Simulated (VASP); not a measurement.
# Al2Zn (P-3m1) in VASP: a series of runs

The runs below take Al2Zn through single point, with PBEsol.

All numbers are computed with VASP 6.6.1; they aren't measurements. Logs are shortened: lines on timing, memory, paths and dates and some standing lists are left out, and cuts for length are marked.

## 1. The cell of the first run

Symmetry: P-3m1, No. 164, trigonal system. Conventional cell: a = 2.802 Å, b = 2.802 Å, c = 5.779 Å, α = 90.00°, β = 90.00°, γ = 120.00°. Within 3.3 Å of Al (site symmetry 3m) lie 3 Zn at 2.50 Å and 9 Al at 2.55 to 2.80 Å. Zn (site symmetry -3m) has 6 Al at 2.50 Å and 6 Zn at 2.80 Å within 3.3 Å.

## 2. Single point, PBEsol (13.10 Å³/atom)

Contents of INCAR:

```
SYSTEM = Al2Zn
PREC = Accurate
ENCUT = 520
EDIFF = 1E-7
ISMEAR = 0
SIGMA = 0.15
LREAL = .FALSE.
LASPH = .TRUE.
NELM = 60
ALGO = Normal
ISIF = 2
LWAVE = .FALSE.
LCHARG = .TRUE.
GGA = PS
LELF = .TRUE.
LVHAR = .TRUE.
NBANDS = 16
```

Contents of KPOINTS:

```
Automatic mesh
0
G
  18 18 6
  0 0 0
```

Contents of POSCAR:

```
Al2Zn
1.0
    2.8019227950      0.0000000000      0.0000000000
   -1.4009613975      2.4265363199      0.0000000000
    0.0000000000      0.0000000000      5.7789657647
Al Zn
2 1
Direct
    0.3333333333      0.6666666667      0.3290843613
    0.6666666667      0.3333333333      0.6709156387
    0.0000000000      0.0000000000      0.0000000000
```

Potentials or basis: VASP PAW PBE potentials, release 64 (Al, Zn).

The run is started by

```bash
> cat potpaw_PBE.64/Al/POTCAR potpaw_PBE.64/Zn/POTCAR > POTCAR
> mpirun -np 1 vasp_std > vasp.out
```

OUTCAR:

```text
SYSTEM = Al2Zn
   PREC = Accurate
   ENCUT = 520
   EDIFF = 1E-7
   ISMEAR = 0
   LREAL = .FALSE.
   LASPH = .TRUE.
   NELM = 60
   ISIF = 2
   GGA = PS

 ion  position               nearest neighbor table
   1  0.333  0.667  0.329-   3 2.50   3 2.50   3 2.50   2 2.55   2 2.55   2 2.55
   2  0.667  0.333  0.671-   3 2.50   3 2.50   3 2.50   1 2.55   1 2.55   1 2.55
   3  0.000  0.000  0.000-   1 2.50   2 2.50   1 2.50   2 2.50   2 2.50   1 2.50

  LATTYP: Found a hexagonal cell.
 ALAT       =     2.8019227950
 C/A-ratio  =     2.0625000000

  Lattice vectors:

 A1 = (   2.8019227950,   0.0000000000,   0.0000000000)
 A2 = (  -1.4009613975,   2.4265363199,   0.0000000000)
 A3 = (   0.0000000000,   0.0000000000,   5.7789657647)

Analysis of symmetry for initial positions (statically):
=====================================================================
 Subroutine PRICEL returns:
 Original cell was already a primitive cell.

 Routine SETGRP: Setting up the symmetry group for a
 hexagonal supercell.

 Subroutine GETGRP returns: Found 12 space group operations
 (whereof 12 operations were pure point group operations)
 out of a pool of 24 trial point group operations.

The static configuration has the point symmetry D_3d.

Analysis of symmetry for dynamics (positions and initial velocities):
=====================================================================
 Subroutine PRICEL returns:
 Original cell was already a primitive cell.

 Routine SETGRP: Setting up the symmetry group for a
 hexagonal supercell.

 Subroutine GETGRP returns: Found 12 space group operations
 (whereof 12 operations were pure point group operations)
 out of a pool of 24 trial point group operations.

The dynamic configuration has the point symmetry D_3d.

 Subroutine INISYM returns: Found 12 space group operations
 (whereof 12 operations are pure point group operations),
 and found     1 'primitive' translations

----------------------------------------------------------------------------------------

                                     Primitive cell

  volume of cell :      39.2910

  direct lattice vectors                    reciprocal lattice vectors
     2.801922795  0.000000000  0.000000000     0.356897771  0.206055024  0.000000000
    -1.400961397  2.426536320  0.000000000     0.000000000  0.412110048  0.000000000
     0.000000000  0.000000000  5.778965765     0.000000000  0.000000000  0.173041344

  length of vectors
     2.801922795  2.801922795  5.778965765     0.412110048  0.412110048  0.173041344

  position of ions in fractional coordinates (direct lattice)
[... 85 lines left out ...]
   IBRION =     -1    ionic relax: 0-MD 1-quasi-New 2-CG
   NFREE  =      0    steps in history (QN), initial steepest desc. (CG)
   ISIF   =      2    stress and relaxation
   ISYM   =      2    0-nonsym 1-usesym 2-fastsym
   POTIM  = 0.5000    time-step for ionic-motion
   TEBEG  =    0.0;   TEEND  =   0.0 temperature during run
   PSTRESS=    0.0 pullay stress
   NELECT =      18.0000    total number of electrons
   NUPDOWN=      -1.0000    fix difference up-down
   EMIN   =  10.00;   EMAX   =-10.00  energy-range for DOS
   EFERMI =   0.00;   METHOD = LEGACY
   ISMEAR =     0;   SIGMA  =   0.15  broadening in eV -4-tet -1-fermi 0-gaus
   EFERMI_NEDOS =   21; number of points for ismear=-14 and -15
   IALGO  =     38    algorithm
   IMIX   =      4    mixing-type and parameters
     AMIX     =   0.40;   BMIX     =  1.00
     AMIX_MAG =   1.60;   BMIX_MAG =  1.00
  volume/ion in A,a.u.               =      13.10        88.38
  Fermi-wavevector in a.u.,A,eV,Ry     =   1.262025  2.384882 21.670097  1.592707
  Thomas-Fermi vector in A             =   2.395454
   LORBIT       =      0    0 simple, 1 ext, 2 COOP (PROOUT), +10 PAW based schemes
   GGA     = PS    functional components
   LHFCALC =     F    Hartree Fock is set to
   AEXX    =    0.0000 exact exchange contribution
   IVDW    =     0    specifies the selected vdW correction
   LEPSILON=     F    determine dielectric tensor
   LRPA    =     F    only Hartree local field effects (RPA)
 non-spin polarized calculation
 Gauss-broadening in eV      SIGMA  =   0.15
  energy-cutoff  :      520.00
  volume of cell :       39.29
 maximum number of plane-waves:      1074
 NGX is ok and might be reduce to    24
   NGX = 11   NGY = 11   NGZ = 21

 number of electron      17.9999985 magnetization

 Free energy of the ion-electron system (eV)
  ---------------------------------------------------
  ext. energy  EPLUGINS =         0.00000000
  ---------------------------------------------------
  free energy    TOTEN  =        -9.06879113 eV

  energy without entropy =       -9.05831674  energy(sigma->0) =       -9.06355393

 E-fermi :   8.5612     XC(G=0): -11.5846

 val. band max:        8.5579569165   @ k =   0.4444   0.0556   0.0000
 cond. band min:       8.5700673087   @ k =  -0.1667   0.3889   0.1667
 fundamental gap:      0.0121103922
 Fermi energy:         8.5611507013

 k-point     1 :       0.0000    0.0000    0.0000
  band No.  band energies     occupation
      1      -4.0401      2.00000
      2      -0.6332      2.00000
      3       0.1871      2.00000
      4       0.1871      2.00000
      5       0.3791      2.00000
      6       0.4470      2.00000
[... 433 lines left out ...]
      3       0.0028      2.00000
      4       0.2490      2.00000
      5       0.6064      2.00000
      6       1.7204      2.00000
[... 8 lines left out ...]
     15      17.6388      0.00000
     16      18.7183      0.00000

 [... further k-points ...]

------------------------ aborting loop because EDIFF is reached ----------------------------------------

  FORCE on cell =-STRESS in cart. coord.  units (eV):
  Direction    XX          YY          ZZ          XY          YZ          ZX
  --------------------------------------------------------------------------------------
  -------------------------------------------------------------------------------------
  Total        5.0504163      5.0504163      8.5501999      0.0000000      0.0000000      0.0000000
  in kB      205.9418811    205.9418811    348.6532895      0.0000000      0.0000000      0.0000000
  external PRESSURE =     253.5123506 kB  Pullay stress =       0.0000000 kB

 VOLUME and BASIS-vectors are now :
 -----------------------------------------------------------------------------
  energy-cutoff  :      520.00
  volume of cell :       39.29
      direct lattice vectors                 reciprocal lattice vectors
     2.801922795  0.000000000  0.000000000     0.356897771  0.206055024  0.000000000
    -1.400961397  2.426536320  0.000000000     0.000000000  0.412110048  0.000000000
     0.000000000  0.000000000  5.778965765     0.000000000  0.000000000  0.173041344

 POSITION                                       TOTAL-FORCE (eV/Angst)
 -----------------------------------------------------------------------------------
     -0.00000      1.61769      1.90177        -0.000000      0.000000     -0.225329
      1.40096      0.80885      3.87720         0.000000     -0.000000      0.225329
      0.00000      0.00000      0.00000         0.000000      0.000000      0.000000
 -----------------------------------------------------------------------------------
    total drift:                                0.000000      0.000000      0.000000

  FREE ENERGIE OF THE ION-ELECTRON SYSTEM (eV)
  ---------------------------------------------------
  free  energy   TOTEN  =        -9.0687911292 eV

  energy  without entropy=       -9.0583167353  energy(sigma->0) =       -9.06355393
```

stdout:

```text
POSCAR found type information on POSCAR AlZn
 POSCAR found :  2 types and       3 ions
 scaLAPACK will be used
 -----------------------------------------------------------------------------
|                                                                             |
|                                                                             |
|     You enforced a specific xc type in the INCAR file but a different       |
|     I HOPE YOU KNOW WHAT YOU ARE DOING!                                     |
|                                                                             |
 -----------------------------------------------------------------------------

 LDA part: xc-table for (Slater+PW92), standard interpolation
 POSCAR, INCAR and KPOINTS ok, starting setup
 FFT: planning ... GRIDC
 FFT: planning ... GRID_SOFT
 FFT: planning ... GRID
 WAVECAR not read
 entering main loop
```

Run time: 86 s. Hardware: 1 thread of Intel Xeon Platinum 8259CL at 2.50GHz (Skylake/Cascade Lake), shared host; peak memory 0.26 GiB.

What came out:

```yaml
Free_energy: -9.0688 eV
Pressure: 25.4 GPa
Largest_force: 0.225 eV/Å
Band_gap_on_the_k_mesh: zero (bands 9 and 10 overlap by 6.50 eV)
```

Forces on the atoms (eV/Å):
```
Al   0.000  0.000 -0.225
Al   0.000  0.000  0.225
Zn   0.000  0.000  0.000
```

Caveat: the stress differs along the axes, from 21 to 35 GPa; the PAW data sets were made with another functional, which shifts forces and pressure a little.

## 3. Single point, PBEsol (13.10 Å³/atom)

Changes to INCAR since step 2:

```diff
@@ -3,3 +3,3 @@
 ENCUT = 520
-EDIFF = 1E-7
+EDIFF = 1E-6
 ISMEAR = 0
```

Contents of KPOINTS:

```
regular mesh
0
G
  18 18 6
  0 0 0
```

Contents of POSCAR:

```
Al2Zn
1.0
    2.5842198696      0.0000000000      0.0000000000
   -1.2921099348      2.2380000560      0.0000000000
    0.0000000000      0.0000000000      6.7936556153
Al Zn
2 1
Direct
    0.3333333333      0.6666666667      0.3290843613
    0.6666666667      0.3333333333      0.6709156387
    0.0000000000      0.0000000000      0.0000000000
```

Potentials or basis: VASP PAW PBE potentials, release 64 (Al, Zn).

The run is started by

```bash
> cat potpaw_PBE.64/Al/POTCAR potpaw_PBE.64/Zn/POTCAR > POTCAR
> mpirun -np 1 vasp_std > vasp.out
```

Run time: 88 s. Hardware: 1 thread of Intel Xeon Platinum 8259CL at 2.50GHz (Skylake/Cascade Lake), shared host; peak memory 0.25 GiB.

Results (log left out):

```yaml
Free_energy: -9.1998 eV
Pressure: 23.2 GPa
Largest_force: 0.099 eV/Å
Band_gap_on_the_k_mesh: zero (bands 9 and 10 overlap by 3.29 eV)
```

Forces in eV/Å, atoms in the order of the input:
```
Al   0.000  0.000  0.099
Al   0.000  0.000 -0.099
Zn   0.000  0.000  0.000
```

Stress tensor (GPa, compression positive):
```
27.52  0.00  0.00
 0.00 27.52  0.00
 0.00  0.00 14.56
```

Levels at points of the mesh, in eV from the Fermi level:
| k point | band 6 | band 7 | band 8 | band 9 | band 10 | band 11 | band 12 | band 13 |
| --- | --- | --- | --- | --- | --- | --- | --- | --- |
| (0.00, 0.00, 0.00) | -8.10 | -7.67 | -7.67 | -0.04 | 0.92 | 13.82 | 13.82 | 14.14 |
| (0.50, 0.00, 0.00) | -5.16 | -4.87 | -2.90 | -1.97 | -1.07 | -0.47 | 6.57 | 6.80 |
| (0.00, 0.00, 0.50) | -7.67 | -7.67 | -5.46 | -4.50 | 6.47 | 7.86 | 14.08 | 14.08 |
| (0.50, 0.00, 0.50) | -5.05 | -4.32 | -4.11 | -3.04 | 1.42 | 2.00 | 2.55 | 3.01 |

Caveat: the stress differs along the axes, from 15 to 28 GPa; the PAW data sets were made with another functional, which shifts forces and pressure a little.

(Part 1 of 2 ends here.)
